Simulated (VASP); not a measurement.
# BaTi2As2O (P4/mmm) in VASP: single point with LDA

Aim: the single point of BaTi2As2O with LDA.

Program: VASP 6.6.1. These are calculated values, not measurements. Logs are shortened: lines on timing, memory, paths and dates and some standing lists are left out, and cuts for length are marked.

### Step 1. The cell of the first run

It takes space group P4/mmm (No. 123, tetragonal). Conventional cell: a = 4.065 Å, b = 4.065 Å, c = 7.367 Å, α = 90.00°, β = 90.00°, γ = 90.00°. Ba (site symmetry 4/mmm) has 8 As at 3.44 Å and 2 O at 3.68 Å and 4 Ba at 4.06 Å and 8 Ti at 4.21 Å within 4.5 Å. Within 2.9 Å of Ti (site symmetry mmm) lie 2 O at 2.03 Å and 4 As at 2.71 Å and 4 Ti at 2.87 Å. Within 3.6 Å of As (site symmetry 4mm) lie 4 Ti at 2.71 Å and 4 O at 3.39 Å and 4 Ba at 3.44 Å and 1 As at 3.58 Å. Within 2.7 Å of O (site symmetry 4/mmm) lie 4 Ti at 2.03 Å.

### Step 2. Single point, LDA

The input, INCAR:

```
SYSTEM = BaTi2As2O
ALGO     = Normal         ! electronic algorithm
EDIFF    = 1E-6           ! SCF threshold, eV
ENCUT    = 600            ! plane-wave cutoff, eV
GGA      = CA             ! functional
GGA_COMPAT= .FALSE.      
ISIF     = 2              ! what is computed and relaxed
ISMEAR   = -1             ! smearing method
LASPH    = .TRUE.         ! aspherical terms in the spheres
LCHARG   = .FALSE.        ! write CHGCAR
LREAL    = .FALSE.        ! projectors in reciprocal space
LWAVE    = .FALSE.        ! write WAVECAR
NBANDS   = 34             ! bands
NELM     = 120            ! most SCF steps
PREC     = Accurate       ! precision mode
SIGMA    = 0.15           ! smearing width, eV
```

The input, KPOINTS:

```
k-points
0
G
  6 6 3
  0 0 0
```

The input, POSCAR:

```
BaTi2As2O
1.0
    4.0649710000      0.0000000000      0.0000000000
    0.0000000000      4.0649710000      0.0000000000
    0.0000000000      0.0000000000      7.3673930000
Ba Ti As O
1 2 2 1
Direct
    0.5000000000      0.5000000000      0.5000000000
    0.0000000000      0.5000000000      0.0000000000
    0.5000000000      0.0000000000      0.0000000000
    0.0000000000      0.0000000000      0.2430050000
    0.0000000000      0.0000000000      0.7569950000
    0.5000000000      0.5000000000      0.0000000000
```

Potentials or basis: VASP PAW LDA potentials, release 64 (Ba_sv, Ti_sv, As, O).

The run is started by

```
$ cat potpaw_LDA.64/Ba_sv/POTCAR potpaw_LDA.64/Ti_sv/POTCAR potpaw_LDA.64/As/POTCAR potpaw_LDA.64/O/POTCAR > POTCAR
$ mpirun -np 1 vasp_std > vasp.out
```

OUTCAR:

```text
SYSTEM = BaTi2As2O
   EDIFF = 1E-6
   ENCUT = 600
   GGA = CA
   ISIF = 2
   ISMEAR = -1
   LASPH = .TRUE.
   LREAL = .FALSE.
   NELM = 120
   PREC = Accurate

 ion  position               nearest neighbor table
   1  0.500  0.500  0.500-   4 3.44   5 3.44   4 3.44   5 3.44   4 3.44   5 3.44   4 3.44   5 3.44

   2  0.000  0.500  0.000-   6 2.03   6 2.03   4 2.71   4 2.71   5 2.71   5 2.71   3 2.87   3 2.87
                             3 2.87   3 2.87
   3  0.500  0.000  0.000-   6 2.03   6 2.03   4 2.71   5 2.71   4 2.71   5 2.71   2 2.87   2 2.87
                             2 2.87   2 2.87
   4  0.000  0.000  0.243-   2 2.71   3 2.71   2 2.71   3 2.71   1 3.44   1 3.44   1 3.44   1 3.44

   5  0.000  0.000  0.757-   2 2.71   3 2.71   2 2.71   3 2.71   1 3.44   1 3.44   1 3.44   1 3.44

   6  0.500  0.500  0.000-   2 2.03   3 2.03   3 2.03   2 2.03

  LATTYP: Found a simple tetragonal cell.
 ALAT       =     4.0649710000
 C/A-ratio  =     1.8124097318

  Lattice vectors:

 A1 = (   4.0649710000,   0.0000000000,   0.0000000000)
 A2 = (   0.0000000000,   4.0649710000,   0.0000000000)
 A3 = (   0.0000000000,   0.0000000000,   7.3673930000)

Analysis of symmetry for initial positions (statically):
=====================================================================
 Subroutine PRICEL returns:
 Original cell was already a primitive cell.

 Routine SETGRP: Setting up the symmetry group for a
 simple tetragonal supercell.

 Subroutine GETGRP returns: Found 16 space group operations
 (whereof 16 operations were pure point group operations)
 out of a pool of 16 trial point group operations.

The static configuration has the point symmetry D_4h.

Analysis of symmetry for dynamics (positions and initial velocities):
=====================================================================
 Subroutine PRICEL returns:
 Original cell was already a primitive cell.

 Routine SETGRP: Setting up the symmetry group for a
 simple tetragonal supercell.

 Subroutine GETGRP returns: Found 16 space group operations
 (whereof 16 operations were pure point group operations)
 out of a pool of 16 trial point group operations.

The dynamic configuration has the point symmetry D_4h.

 Subroutine INISYM returns: Found 16 space group operations
 (whereof 16 operations are pure point group operations),
 and found     1 'primitive' translations

----------------------------------------------------------------------------------------

                                     Primitive cell

[... 95 lines left out ...]
   EDIFFG = 0.1E-04   stopping-criterion for IOM
   NSW    =      0    number of steps for IOM
   IBRION =     -1    ionic relax: 0-MD 1-quasi-New 2-CG
   NFREE  =      0    steps in history (QN), initial steepest desc. (CG)
   ISIF   =      2    stress and relaxation
   ISYM   =      2    0-nonsym 1-usesym 2-fastsym
   POTIM  = 0.5000    time-step for ionic-motion
   TEBEG  =    0.0;   TEEND  =   0.0 temperature during run
   PSTRESS=    0.0 pullay stress
   NELECT =      50.0000    total number of electrons
   NUPDOWN=      -1.0000    fix difference up-down
   EMIN   =  10.00;   EMAX   =-10.00  energy-range for DOS
   EFERMI =   0.00;   METHOD = LEGACY
   ISMEAR =    -1;   SIGMA  =   0.15  broadening in eV -4-tet -1-fermi 0-gaus
   EFERMI_NEDOS =   21; number of points for ismear=-14 and -15
   IALGO  =     38    algorithm
   IMIX   =      4    mixing-type and parameters
     AMIX     =   0.40;   BMIX     =  1.00
     AMIX_MAG =   1.60;   BMIX_MAG =  1.00
  volume/ion in A,a.u.               =      20.29       136.92
  Fermi-wavevector in a.u.,A,eV,Ry     =   1.216901  2.299609 20.148161  1.480848
  Thomas-Fermi vector in A             =   2.352239
   LORBIT       =      0    0 simple, 1 ext, 2 COOP (PROOUT), +10 PAW based schemes
   GGA     = CA    functional components
   LHFCALC =     F    Hartree Fock is set to
   AEXX    =    0.0000 exact exchange contribution
   IVDW    =     0    specifies the selected vdW correction
   LEPSILON=     F    determine dielectric tensor
   LRPA    =     F    only Hartree local field effects (RPA)
 non-spin polarized calculation
  energy-cutoff  :      600.00
  volume of cell :      121.74
 maximum number of plane-waves:      4097
   NGX = 17   NGY = 17   NGZ = 29

 number of electron      50.0000009 magnetization

 Free energy of the ion-electron system (eV)
  ---------------------------------------------------
  ext. energy  EPLUGINS =         0.00000000
  ---------------------------------------------------
  free energy    TOTEN  =       -45.95065241 eV

  energy without entropy =      -45.67377500  energy(sigma->0) =      -45.81221371

 E-fermi :   5.6104     XC(G=0): -10.4976

 val. band max:        5.5568865019   @ k =   0.1667   0.1667   0.0000
 cond. band min:       5.6501832958   @ k =   0.5000   0.0000   0.0000
 fundamental gap:      0.0932967939
 Fermi energy:         5.6104224568

 k-point     1 :       0.0000    0.0000    0.0000
  band No.  band energies     occupation
      1     -51.2781      2.00000
      2     -51.1719      2.00000
      3     -28.1177      2.00000
      4     -28.1177      2.00000
      5     -28.0479      2.00000
      6     -27.9459      2.00000
[... 729 lines left out ...]
     33       8.3843      0.00000
     34       9.0779      0.00000

------------------------ aborting loop because EDIFF is reached ----------------------------------------

  FORCE on cell =-STRESS in cart. coord.  units (eV):
  Direction    XX          YY          ZZ          XY          YZ          ZX
  --------------------------------------------------------------------------------------
  -------------------------------------------------------------------------------------
  Total       -5.2990517     -5.2990517     -3.9623398      0.0000000      0.0000000      0.0000000
  in kB      -69.7396877    -69.7396877    -52.1475078      0.0000000      0.0000000      0.0000000
  external PRESSURE =     -63.8756277 kB  Pullay stress =       0.0000000 kB

 VOLUME and BASIS-vectors are now :
 -----------------------------------------------------------------------------
  energy-cutoff  :      600.00
  volume of cell :      121.74
      direct lattice vectors                 reciprocal lattice vectors
     4.064971000  0.000000000  0.000000000     0.246004215  0.000000000  0.000000000
     0.000000000  4.064971000  0.000000000     0.000000000  0.246004215  0.000000000
     0.000000000  0.000000000  7.367393000     0.000000000  0.000000000  0.135733223

 POSITION                                       TOTAL-FORCE (eV/Angst)
 -----------------------------------------------------------------------------------
      2.03249      2.03249      3.68370         0.000000      0.000000      0.000000
      0.00000      2.03249      0.00000         0.000000      0.000000      0.000000
      2.03249      0.00000      0.00000         0.000000      0.000000      0.000000
      0.00000      0.00000      1.79031        -0.000000      0.000000     -0.364369
      0.00000      0.00000      5.57708         0.000000      0.000000      0.364369
      2.03249      2.03249      0.00000         0.000000      0.000000      0.000000
 -----------------------------------------------------------------------------------
    total drift:                                0.000000      0.000000     -0.000000

  FREE ENERGIE OF THE ION-ELECTRON SYSTEM (eV)
  ---------------------------------------------------
  free  energy   TOTEN  =       -45.9506524067 eV

  energy  without entropy=      -45.6737750048  energy(sigma->0) =      -45.81221371
```

Run time: 89 s. Hardware: 1 thread of Intel Xeon 8481C, shared host; peak memory 0.27 GiB.

What came out:

| Property | Result |
| --- | --- |
| Free energy | -45.9507 eV |
| Pressure | -6.4 GPa |
| Largest force | 0.364 eV/Å |
| Band gap on the k mesh | zero (bands 25 and 26 overlap by 0.53 eV) |

Forces on the atoms (eV/Å):
```
Ba   0.000  0.000  0.000
Ti   0.000  0.000  0.000
Ti   0.000  0.000  0.000
As   0.000  0.000 -0.364
As   0.000  0.000  0.364
O    0.000  0.000  0.000
```

Stress tensor (GPa, compression positive):
```
-6.97  0.00  0.00
 0.00 -6.97  0.00
 0.00  0.00 -5.21
```

Caveat: the cell stands under tension; spin-orbit coupling is left out, which moves the levels of the heavy elements.

The gap in the log of VASP goes by the Fermi energy; the results here count the filled bands.